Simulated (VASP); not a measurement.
# NiRh (R-3m) in VASP: notebook

NiRh is run at these levels: PBEsol; tasks: single point.

Program: VASP 6.6.1. These are calculated values, not measurements. Logs are shortened: lines on timing, memory, paths and dates and some standing lists are left out, and cuts for length are marked.

**1. The cell of the first run**

Symmetry: R-3m, No. 166, trigonal system. The conventional cell has a = 2.793 Å, b = 2.793 Å, c = 13.108 Å, α = 90.00°, β = 90.00°, γ = 120.00°. Within 3.6 Å of Ni (site symmetry -3m) lie 6 Rh at 2.72 Å and 6 Ni at 2.79 Å. Rh (site symmetry -3m) has 6 Ni at 2.72 Å and 6 Rh at 2.79 Å within 3.6 Å.

**2. Single point, PBEsol (14.76 Å³/atom)**

INCAR reads:

```
SYSTEM = NiRh
  ALGO = Normal
  EDIFF = 1E-6
  ENCUT = 520
  GGA = PS
  ISIF = 2
  ISMEAR = -1
  LASPH = .True.
  LCHARG = .False.
  LREAL = .False.
  LWAVE = .False.
  NBANDS = 20
  NELM = 80
  PREC = Accurate
  SIGMA = 0.05
```

KPOINTS reads:

```
k-points
0
Gamma
  15 15 15
  0 0 0
```

POSCAR reads:

```
NiRh
1.0
    1.3964697415      0.8062521812      4.3693400555
   -1.3964697415      0.8062521812      4.3693400555
    0.0000000000     -1.6125043624      4.3693400555
Ni Rh
1 1
Direct
    0.0000000000      0.0000000000      0.0000000000
    0.5000000000      0.5000000000      0.5000000000
```

Potentials or basis: VASP PAW PBE potentials, release 64 (Ni, Rh_pv).

Launch:

```
$ cat potpaw_PBE.64/Ni/POTCAR potpaw_PBE.64/Rh_pv/POTCAR > POTCAR
$ mpirun -np 1 vasp_std > vasp.out
```

OUTCAR:

```text
SYSTEM = NiRh
   EDIFF = 1E-6
   ENCUT = 520
   GGA = PS
   ISIF = 2
   ISMEAR = -1
   LASPH = .True.
   LREAL = .False.
   NELM = 80
   PREC = Accurate

 ion  position               nearest neighbor table
   1  0.000  0.000  0.000-   2 2.72   2 2.72   2 2.72   2 2.72   2 2.72   2 2.72
   2  0.500  0.500  0.500-   1 2.72   1 2.72   1 2.72   1 2.72   1 2.72   1 2.72

  LATTYP: Found a trigonal (rhomboedric) cell.
 ALAT       =     4.6573922789
 COS(alpha) =     0.8201926594

  Lattice vectors:

 A1 = (   1.3964697415,   0.8062521812,   4.3693400555)
 A2 = (  -1.3964697415,   0.8062521812,   4.3693400555)
 A3 = (   0.0000000000,  -1.6125043624,   4.3693400555)

Analysis of symmetry for initial positions (statically):
=====================================================================
 Subroutine PRICEL returns:
 Original cell was already a primitive cell.

 Routine SETGRP: Setting up the symmetry group for a
 trigonal (rhombohedral) supercell.

 Subroutine GETGRP returns: Found 12 space group operations
 (whereof 12 operations were pure point group operations)
 out of a pool of 12 trial point group operations.

The static configuration has the point symmetry D_3d.

Analysis of symmetry for dynamics (positions and initial velocities):
=====================================================================
 Subroutine PRICEL returns:
 Original cell was already a primitive cell.

 Routine SETGRP: Setting up the symmetry group for a
 trigonal (rhombohedral) supercell.

 Subroutine GETGRP returns: Found 12 space group operations
 (whereof 12 operations were pure point group operations)
 out of a pool of 12 trial point group operations.

The dynamic configuration has the point symmetry D_3d.

 Subroutine INISYM returns: Found 12 space group operations
 (whereof 12 operations are pure point group operations),
 and found     1 'primitive' translations

----------------------------------------------------------------------------------------

                                     Primitive cell

  volume of cell :      29.5168

  direct lattice vectors                    reciprocal lattice vectors
     1.396469742  0.806252181  4.369340056     0.358045710  0.206717787  0.076289172
    -1.396469742  0.806252181  4.369340056    -0.358045710  0.206717787  0.076289172
     0.000000000 -1.612504362  4.369340056     0.000000000 -0.413435574  0.076289172

  length of vectors
     4.657392279  4.657392279  4.657392279     0.420415285  0.420415285  0.420415285

  position of ions in fractional coordinates (direct lattice)
     0.000000000  0.000000000  0.000000000
     0.500000000  0.500000000  0.500000000

  ion indices of the primitive-cell ions
   primitive index   ion index
                 1           1
                 2           2

----------------------------------------------------------------------------------------

 KPOINTS: k-points

Automatic generation of k-mesh.
 Grid dimensions read from file:
 generate k-points for:   15   15   15

 Generating k-lattice:

  Cartesian coordinates                     Fractional coordinates (reciprocal lattice)
     0.023869714  0.013781186  0.005085945     0.066666667  0.000000000  0.000000000
    -0.023869714  0.013781186  0.005085945     0.000000000  0.066666667  0.000000000
     0.000000000 -0.027562372  0.005085945     0.000000000  0.000000000  0.066666667

  Length of vectors
     0.028027686  0.028027686  0.028027686

  Shift w.r.t. Gamma in fractional coordinates (k-lattice)
     0.000000000  0.000000000  0.000000000

 Subroutine IBZKPT returns following result:
 ===========================================

 Found    344 irreducible k-points:

 Following reciprocal coordinates:
            Coordinates               Weight
  0.000000  0.000000  0.000000      1.000000
  0.066667  0.000000 -0.000000      6.000000
  0.133333 -0.000000  0.000000      6.000000
  0.200000 -0.000000 -0.000000      6.000000
  0.266667 -0.000000  0.000000      6.000000
  0.333333 -0.000000 -0.000000      6.000000
[... 16 lines left out ...]
  0.133333  0.133333  0.000000      6.000000
  0.200000  0.133333  0.000000     12.000000
 [... further k-points ...]
   k-points           NKPTS =    344   k-points in BZ     NKDIM =    344   number of bands    NBANDS=     20
   number of dos      NEDOS =    301   number of ions     NIONS =      2
   total plane-waves  NPLWV =  46656
   dimension x,y,z NGX =    36 NGY =   36 NGZ =   36
   dimension x,y,z NGXF=    72 NGYF=   72 NGZF=   72
   ions per type =               1   1
   NGX,Y,Z   is equivalent  to a cutoff of  12.85, 12.85, 12.85 a.u.
   NGXF,Y,Z  is equivalent  to a cutoff of  25.70, 25.70, 25.70 a.u.
 SYSTEM =  NiRh
   PREC   = accura    normal or accurate (medium, high low for compatibility)
   ISTART =      0    job   : 0-new  1-cont  2-samecut
   ICHARG =      2    charge: 1-file 2-atom 10-const
   ISPIN  =      1    spin polarized calculation?
   LNONCOLLINEAR =      F non collinear calculations
   LSORBIT =      F    spin-orbit coupling
   LASPH  =      T    aspherical Exc in radial PAW
   ENCUT  =  520.0 eV  38.22 Ry    6.18 a.u.   8.66  8.66  8.66*2*pi/ulx,y,z
   NELM   =     80;   NELMIN=  2; NELMDL= -5     # of ELM steps
   EDIFF  = 0.1E-05   stopping-criterion for ELM
   LREAL  =      F    real-space projection
   EDIFFG = 0.1E-04   stopping-criterion for IOM
   NSW    =      0    number of steps for IOM
   IBRION =     -1    ionic relax: 0-MD 1-quasi-New 2-CG
   NFREE  =      0    steps in history (QN), initial steepest desc. (CG)
   ISIF   =      2    stress and relaxation
   ISYM   =      2    0-nonsym 1-usesym 2-fastsym
   POTIM  = 0.5000    time-step for ionic-motion
   TEBEG  =    0.0;   TEEND  =   0.0 temperature during run
   PSTRESS=    0.0 pullay stress
   NELECT =      25.0000    total number of electrons
   NUPDOWN=      -1.0000    fix difference up-down
   EMIN   =  10.00;   EMAX   =-10.00  energy-range for DOS
   EFERMI =   0.00;   METHOD = LEGACY
   ISMEAR =    -1;   SIGMA  =   0.05  broadening in eV -4-tet -1-fermi 0-gaus
   EFERMI_NEDOS =   21; number of points for ismear=-14 and -15
   IALGO  =     38    algorithm
   IMIX   =      4    mixing-type and parameters
     AMIX     =   0.40;   BMIX     =  1.00
     AMIX_MAG =   1.60;   BMIX_MAG =  1.00
  volume/ion in A,a.u.               =      14.76        99.59
  Fermi-wavevector in a.u.,A,eV,Ry     =   1.548930  2.927052 32.642862  2.399183
  Thomas-Fermi vector in A             =   2.653809
   LORBIT       =      0    0 simple, 1 ext, 2 COOP (PROOUT), +10 PAW based schemes
   GGA     = PS    functional components
   LHFCALC =     F    Hartree Fock is set to
   AEXX    =    0.0000 exact exchange contribution
   IVDW    =     0    specifies the selected vdW correction
   LEPSILON=     F    determine dielectric tensor
   LRPA    =     F    only Hartree local field effects (RPA)
 non-spin polarized calculation
  energy-cutoff  :      520.00
  volume of cell :       29.52
 maximum number of plane-waves:       812
   NGX = 17   NGY = 17   NGZ = 17

 number of electron      25.0000006 magnetization

 Free energy of the ion-electron system (eV)
  ---------------------------------------------------
  ext. energy  EPLUGINS =         0.00000000
  ---------------------------------------------------
  free energy    TOTEN  =       -13.52617023 eV

  energy without entropy =      -13.48296460  energy(sigma->0) =      -13.50456741

 E-fermi :   7.8129     XC(G=0): -12.7638

 val. band max:        7.8104034485   @ k =  -0.4667   0.4667   0.3333
 cond. band min:       7.8134363924   @ k =   0.4667   0.4667   0.3333
 fundamental gap:      0.0030329439
 Fermi energy:         7.8128988211

 k-point     1 :       0.0000    0.0000    0.0000
  band No.  band energies     occupation
      1     -38.2886      2.00000
      2     -38.1627      2.00000
      3     -38.1627      2.00000
      4       0.6428      2.00000
      5       3.4234      2.00000
      6       5.5091      2.00000
[... 12 lines left out ...]
     19      26.8012      0.00000
     20      26.8012      0.00000

 k-point     2 :       0.0667    0.0000   -0.0000
  band No.  band energies     occupation
      1     -38.2864      2.00000
      2     -38.1792      2.00000
      3     -38.1666      2.00000
      4       0.7786      2.00000
      5       3.5220      2.00000
      6       5.4435      2.00000
[... 12 lines left out ...]
     19      26.4897      0.00000
     20      26.6410      0.00000

 k-point     3 :       0.1333   -0.0000    0.0000
  band No.  band energies     occupation
      1     -38.2804      2.00000
      2     -38.2257      2.00000
      3     -38.1779      2.00000
      4       1.1745      2.00000
      5       3.7939      2.00000
      6       5.2764      2.00000
[... 12 lines left out ...]
     19      25.7751      0.00000
     20      26.3326      0.00000

 k-point     4 :       0.2000   -0.0000   -0.0000
  band No.  band energies     occupation
      1     -38.2938      2.00000
      2     -38.2714      2.00000
      3     -38.1945      2.00000
      4       1.7915      2.00000
      5       4.1268      2.00000
      6       5.1309      2.00000
[... 12 lines left out ...]
     19      24.9568      0.00000
     20      25.7941      0.00000

 k-point     5 :       0.2667   -0.0000    0.0000
  band No.  band energies     occupation
      1     -38.3714      2.00000
      2     -38.2611      2.00000
      3     -38.2134      2.00000
      4       2.5450      2.00000
      5       4.2401      2.00000
      6       5.0693      2.00000
[... 12 lines left out ...]
     19      24.1956      0.00000
     20      25.1993      0.00000

 k-point     6 :       0.3333   -0.0000   -0.0000
  band No.  band energies     occupation
      1     -38.4449      2.00000
      2     -38.2512      2.00000
      3     -38.2315      2.00000
      4       3.2260      2.00000
      5       4.2006      2.00000
      6       4.7908      2.00000
[... 12 lines left out ...]
     19      23.5814      0.00000
     20      24.6496      0.00000

 k-point     7 :       0.4000   -0.0000   -0.0000
  band No.  band energies     occupation
      1     -38.5020      2.00000
      2     -38.2456      2.00000
      3     -38.2435      2.00000
      4       3.4647      2.00000
      5       4.2590      2.00000
      6       4.8687      2.00000
[... 12 lines left out ...]
     19      23.1816      0.00000
     20      24.0958      0.00000
[... 277 lines left out ...]
 k-point    20 :      -0.2000    0.0667    0.0000
  band No.  band energies     occupation
      1     -38.3369      2.00000
      2     -38.2651      2.00000
      3     -38.2099      2.00000
      4       2.2122      2.00000
      5       4.3037      2.00000
      6       5.0481      2.00000
[... 12 lines left out ...]
     19      23.6039      0.00000
     20      25.5741      0.00000

 k-point    21 :      -0.1333    0.0667    0.0000
  band No.  band energies     occupation
      1     -38.2748      2.00000
      2     -38.2660      2.00000
      3     -38.1902      2.00000
      4       1.5269      2.00000
      5       4.0325      2.00000
      6       5.1248      2.00000
[... 12 lines left out ...]
     19      25.0606      0.00000
     20      26.5289      0.00000

 k-point    22 :      -0.0667    0.0667    0.0000
  band No.  band energies     occupation
      1     -38.2823      2.00000
      2     -38.2101      2.00000
      3     -38.1748      2.00000
      4       1.0311      2.00000
      5       3.7085      2.00000
      6       5.3181      2.00000
[... 12 lines left out ...]
     19      25.5164      0.00000
     20      27.0482      0.00000

 k-point    23 :       0.1333    0.1333    0.0000
  band No.  band energies     occupation
      1     -38.2804      2.00000
      2     -38.2257      2.00000
      3     -38.1779      2.00000
      4       1.2234      2.00000
      5       3.7824      2.00000
      6       5.2965      2.00000
[... 12 lines left out ...]
     19      25.2320      0.00000
     20      26.5050      0.00000

 k-point    24 :       0.2000    0.1333    0.0000
  band No.  band energies     occupation
      1     -38.2749      2.00000
      2     -38.2660      2.00000
      3     -38.1902      2.00000
      4       1.6208      2.00000
      5       4.0119      2.00000
      6       5.1550      2.00000
[... 12 lines left out ...]
     19      24.5518      0.00000
     20      26.9918      0.00000

 [... further k-points ...]
[... 5 lines left out ...]
  --------------------------------------------------------------------------------------
  -------------------------------------------------------------------------------------
  Total       -5.7874230     -5.7874230     -5.5667336      0.0000000      0.0000000     -0.0000000
  in kB     -314.1421992   -314.1421992   -302.1631433      0.0000000      0.0000000     -0.0000000
  external PRESSURE =    -310.1491806 kB  Pullay stress =       0.0000000 kB

 VOLUME and BASIS-vectors are now :
 -----------------------------------------------------------------------------
  energy-cutoff  :      520.00
  volume of cell :       29.52
      direct lattice vectors                 reciprocal lattice vectors
     1.396469742  0.806252181  4.369340056     0.358045710  0.206717787  0.076289172
    -1.396469742  0.806252181  4.369340056    -0.358045710  0.206717787  0.076289172
     0.000000000 -1.612504362  4.369340056     0.000000000 -0.413435574  0.076289172

 POSITION                                       TOTAL-FORCE (eV/Angst)
 -----------------------------------------------------------------------------------
      0.00000      0.00000      0.00000         0.000000      0.000000      0.000000
      0.00000      0.00000      6.55401        -0.000000     -0.000000     -0.000000
 -----------------------------------------------------------------------------------
    total drift:                                0.000000     -0.000000      0.000000

  FREE ENERGIE OF THE ION-ELECTRON SYSTEM (eV)
  ---------------------------------------------------
  free  energy   TOTEN  =       -13.5261702253 eV

  energy  without entropy=      -13.4829646019  energy(sigma->0) =      -13.50456741
```

Run time: 3.2 min. Hardware: 1 thread of Intel Xeon 6975P-C (Granite Rapids), shared host; peak memory 0.36 GiB.

What came out:

```yaml
Free_energy: -13.5262 eV
Pressure: -31.0 GPa
Band_gap_on_the_k_mesh: zero (an odd number of electrons rules out a gap without spin polarisation)
```

Stress tensor (GPa, compression positive):
```
-31.41   0.00   0.00
  0.00 -31.41   0.00
  0.00   0.00 -30.22
```

Levels at points of the mesh, in eV from the Fermi level:
```
           k point  band 10  band 11  band 12  band 13  band 14  band 15
(0.00, 0.00, 0.00)    -1.51    -0.64    -0.64     0.30     0.30     0.95
```

Caveat: the cell stands under tension; the PAW data sets were made with another functional, which shifts forces and pressure a little.

[end of part 1 of 2]
